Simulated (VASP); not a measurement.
# LuTl3 (Pm-3m) in VASP: single point with r2SCAN

Aim: the single point of LuTl3 with r2SCAN.

All numbers are computed with VASP 6.6.1; they aren't measurements. Logs are shortened: lines on timing, memory, paths and dates and some standing lists are left out, and cuts for length are marked.

### Step 1. The cell of the first run

Symmetry: Pm-3m, No. 221, cubic system. The conventional cell has a = 4.785 Å, b = 4.785 Å, c = 4.785 Å, α = 90.00°, β = 90.00°, γ = 90.00°. Lu (site symmetry m-3m) has 12 Tl at 3.38 Å within 4.4 Å. Within 4.4 Å of Tl (site symmetry 4/mmm) lie 4 Lu at 3.38 Å and 8 Tl at 3.38 Å.

### Step 2. Single point, r2SCAN

Input file POSCAR:

```
LuTl3
1.0
    4.7850843200      0.0000000000      0.0000000000
    0.0000000000      4.7850843200      0.0000000000
    0.0000000000      0.0000000000      4.7850843200
Lu Tl
1 3
Direct
    0.0000000000      0.0000000000      0.0000000000
    0.0000000000      0.5000000000      0.5000000000
    0.5000000000      0.0000000000      0.5000000000
    0.5000000000      0.5000000000      0.0000000000
```

Input file INCAR.step1:

```
PREC = Accurate
ENCUT = 520
ISMEAR = -1
SIGMA = 0.1
LREAL = False
LASPH = True
NELM = 100
NBANDS = 40
GGA = PE
ALGO = Normal
EDIFF = 1E-4
LWAVE = True
LCHARG = False
```

Input file INCAR.step2:

```
PREC = Accurate
ENCUT = 520
EDIFF = 1E-6
ISMEAR = -1
SIGMA = 0.1
LREAL = False
LASPH = True
NELM = 100
ALGO = Normal
ISIF = 2
LWAVE = False
LCHARG = False
METAGGA = R2SCAN
LMIXTAU = True
NBANDS = 40
ISTART = 1
```

Input file KPOINTS:

```
Automatic mesh
0
Gamma
  7 7 7
```

Potentials or basis: VASP PAW PBE potentials, release 64 (Lu, Tl_d).

Command:

```console
> cat potpaw_PBE.64/Lu/POTCAR potpaw_PBE.64/Tl_d/POTCAR > POTCAR
> cp INCAR.step1 INCAR
> mpirun -np 1 vasp_std > vasp.out
> cp INCAR.step2 INCAR
> mpirun -np 1 vasp_std > vasp.out
```

OUTCAR:

```text
PREC = Accurate
   ENCUT = 520
   EDIFF = 1E-6
   ISMEAR = -1
   LREAL = False
   LASPH = True
   NELM = 100
   ISIF = 2
   METAGGA = R2SCAN
   ISTART = 1

 ion  position               nearest neighbor table
   1  0.000  0.000  0.000-   2 3.38   3 3.38   4 3.38   2 3.38   3 3.38   2 3.38   4 3.38   2 3.38
                             3 3.38   4 3.38   3 3.38   4 3.38
   2  0.000  0.500  0.500-   1 3.38   3 3.38   4 3.38   1 3.38   4 3.38   1 3.38   3 3.38   1 3.38
                             3 3.38   4 3.38   4 3.38   3 3.38
   3  0.500  0.000  0.500-   1 3.38   2 3.38   4 3.38   1 3.38   4 3.38   2 3.38   4 3.38   4 3.38
                             1 3.38   2 3.38   1 3.38   2 3.38
   4  0.500  0.500  0.000-   1 3.38   2 3.38   3 3.38   2 3.38   3 3.38   1 3.38   3 3.38   3 3.38
                             1 3.38   2 3.38   2 3.38   1 3.38

  LATTYP: Found a simple cubic cell.
 ALAT       =     4.7850843200

  Lattice vectors:

 A1 = (   4.7850843200,   0.0000000000,   0.0000000000)
 A2 = (   0.0000000000,   4.7850843200,   0.0000000000)
 A3 = (   0.0000000000,   0.0000000000,   4.7850843200)

Analysis of symmetry for initial positions (statically):
=====================================================================
 Subroutine PRICEL returns:
 Original cell was already a primitive cell.

 Routine SETGRP: Setting up the symmetry group for a
 simple cubic supercell.

 Subroutine GETGRP returns: Found 48 space group operations
 (whereof 48 operations were pure point group operations)
 out of a pool of 48 trial point group operations.

The static configuration has the point symmetry O_h .

Analysis of symmetry for dynamics (positions and initial velocities):
=====================================================================
 Subroutine PRICEL returns:
 Original cell was already a primitive cell.

 Routine SETGRP: Setting up the symmetry group for a
 simple cubic supercell.

 Subroutine GETGRP returns: Found 48 space group operations
 (whereof 48 operations were pure point group operations)
 out of a pool of 48 trial point group operations.

The dynamic configuration has the point symmetry O_h .

 Subroutine INISYM returns: Found 48 space group operations
 (whereof 48 operations are pure point group operations),
 and found     1 'primitive' translations

----------------------------------------------------------------------------------------

                                     Primitive cell

  volume of cell :     109.5642

[... 86 lines left out ...]
   NELM   =    100;   NELMIN=  2; NELMDL=  0     # of ELM steps
   EDIFF  = 0.1E-05   stopping-criterion for ELM
   LREAL  =      F    real-space projection
   EDIFFG = 0.1E-04   stopping-criterion for IOM
   NSW    =      0    number of steps for IOM
   IBRION =     -1    ionic relax: 0-MD 1-quasi-New 2-CG
   NFREE  =      0    steps in history (QN), initial steepest desc. (CG)
   ISIF   =      2    stress and relaxation
   ISYM   =      2    0-nonsym 1-usesym 2-fastsym
   POTIM  = 0.5000    time-step for ionic-motion
   TEBEG  =    0.0;   TEEND  =   0.0 temperature during run
   PSTRESS=    0.0 pullay stress
   NELECT =      64.0000    total number of electrons
   NUPDOWN=      -1.0000    fix difference up-down
   EMIN   =  10.00;   EMAX   =-10.00  energy-range for DOS
   EFERMI =   0.00;   METHOD = LEGACY
   ISMEAR =    -1;   SIGMA  =   0.10  broadening in eV -4-tet -1-fermi 0-gaus
   EFERMI_NEDOS =   21; number of points for ismear=-14 and -15
   IALGO  =     38    algorithm
   IMIX   =      4    mixing-type and parameters
     AMIX     =   0.40;   BMIX     =  1.00
     AMIX_MAG =   1.60;   BMIX_MAG =  1.00
  volume/ion in A,a.u.               =      27.39       184.84
  Fermi-wavevector in a.u.,A,eV,Ry     =   1.368501  2.586093 25.480935  1.872796
  Thomas-Fermi vector in A             =   2.494460
   LORBIT       =      0    0 simple, 1 ext, 2 COOP (PROOUT), +10 PAW based schemes
   METAGGA = R2SCAN    functional components
   LHFCALC =     F    Hartree Fock is set to
   AEXX    =    0.0000 exact exchange contribution
   IVDW    =     0    specifies the selected vdW correction
   LEPSILON=     F    determine dielectric tensor
   LRPA    =     F    only Hartree local field effects (RPA)
 non-spin polarized calculation
  energy-cutoff  :      520.00
  volume of cell :      109.56
 maximum number of plane-waves:      2968
 NGX is ok and might be reduce to    36
   NGX = 17   NGY = 17   NGZ = 17

 number of electron      64.0000021 magnetization

 Free energy of the ion-electron system (eV)
  ---------------------------------------------------
  ext. energy  EPLUGINS =         0.00000000
  ---------------------------------------------------
  free energy    TOTEN  =      -198.28447810 eV

  energy without entropy =     -198.21757864  energy(sigma->0) =     -198.25102837

 E-fermi :   6.0190     XC(G=0): -11.4047

 val. band max:        6.0177188866   @ k =   0.1429   0.1429   0.1429
 cond. band min:       6.0512228815   @ k =   0.4286   0.2857   0.0000
 fundamental gap:      0.0335039949
 Fermi energy:         6.0190443367

 k-point     1 :       0.0000    0.0000    0.0000
  band No.  band energies     occupation
      1     -53.0598      2.00000
      2     -23.0345      2.00000
      3     -23.0345      2.00000
      4     -23.0345      2.00000
      5      -6.4467      2.00000
      6      -6.4262      2.00000
[... 849 lines left out ...]
     39      10.0018      0.00000
     40      14.1646      0.00000

------------------------ aborting loop because EDIFF is reached ----------------------------------------

  FORCE on cell =-STRESS in cart. coord.  units (eV):
  Direction    XX          YY          ZZ          XY          YZ          ZX
  --------------------------------------------------------------------------------------
  -------------------------------------------------------------------------------------
  Total       -1.8301227     -1.8301227     -1.8301227      0.0000000     -0.0000000     -0.0000000
  in kB      -26.7622120    -26.7622120    -26.7622120      0.0000000     -0.0000000     -0.0000000
  external PRESSURE =     -26.7622120 kB  Pullay stress =       0.0000000 kB

 VOLUME and BASIS-vectors are now :
 -----------------------------------------------------------------------------
  energy-cutoff  :      520.00
  volume of cell :      109.56
      direct lattice vectors                 reciprocal lattice vectors
     4.785084320  0.000000000  0.000000000     0.208982733  0.000000000  0.000000000
     0.000000000  4.785084320  0.000000000     0.000000000  0.208982733  0.000000000
     0.000000000  0.000000000  4.785084320     0.000000000  0.000000000  0.208982733

 POSITION                                       TOTAL-FORCE (eV/Angst)
 -----------------------------------------------------------------------------------
      0.00000      0.00000      0.00000         0.000000      0.000000      0.000000
      0.00000      2.39254      2.39254         0.000000      0.000000      0.000000
      2.39254      0.00000      2.39254         0.000000      0.000000      0.000000
      2.39254      2.39254      0.00000         0.000000      0.000000      0.000000
 -----------------------------------------------------------------------------------
    total drift:                                0.000000      0.000000      0.000000

  FREE ENERGIE OF THE ION-ELECTRON SYSTEM (eV)
  ---------------------------------------------------
  free  energy   TOTEN  =      -198.2844781015 eV

  energy  without entropy=     -198.2175786403  energy(sigma->0) =     -198.25102837
```

Wall time 2.3 min (1 thread of Intel Xeon 6975P-C (Granite Rapids), shared host); peak memory 0.26 GiB.

What came out:

* Free energy: -198.2845 eV
* Pressure: -2.7 GPa
* Band gap on the k mesh: zero (bands 32 and 33 overlap by 2.47 eV)

Levels at points of the mesh, in eV from the Fermi level:
| k point | band 28 | band 29 | band 30 | band 31 | band 32 | band 33 | band 34 | band 35 | band 36 | band 37 |
| --- | --- | --- | --- | --- | --- | --- | --- | --- | --- | --- |
| (0.00, 0.00, 0.00) | -4.15 | -4.15 | -1.53 | -1.53 | -1.53 | 2.46 | 2.47 | 2.47 | 2.47 | 2.89 |

Caveat: the PAW data sets were made with another functional, which shifts forces and pressure a little; spin-orbit coupling is left out, which moves the levels of the heavy elements.
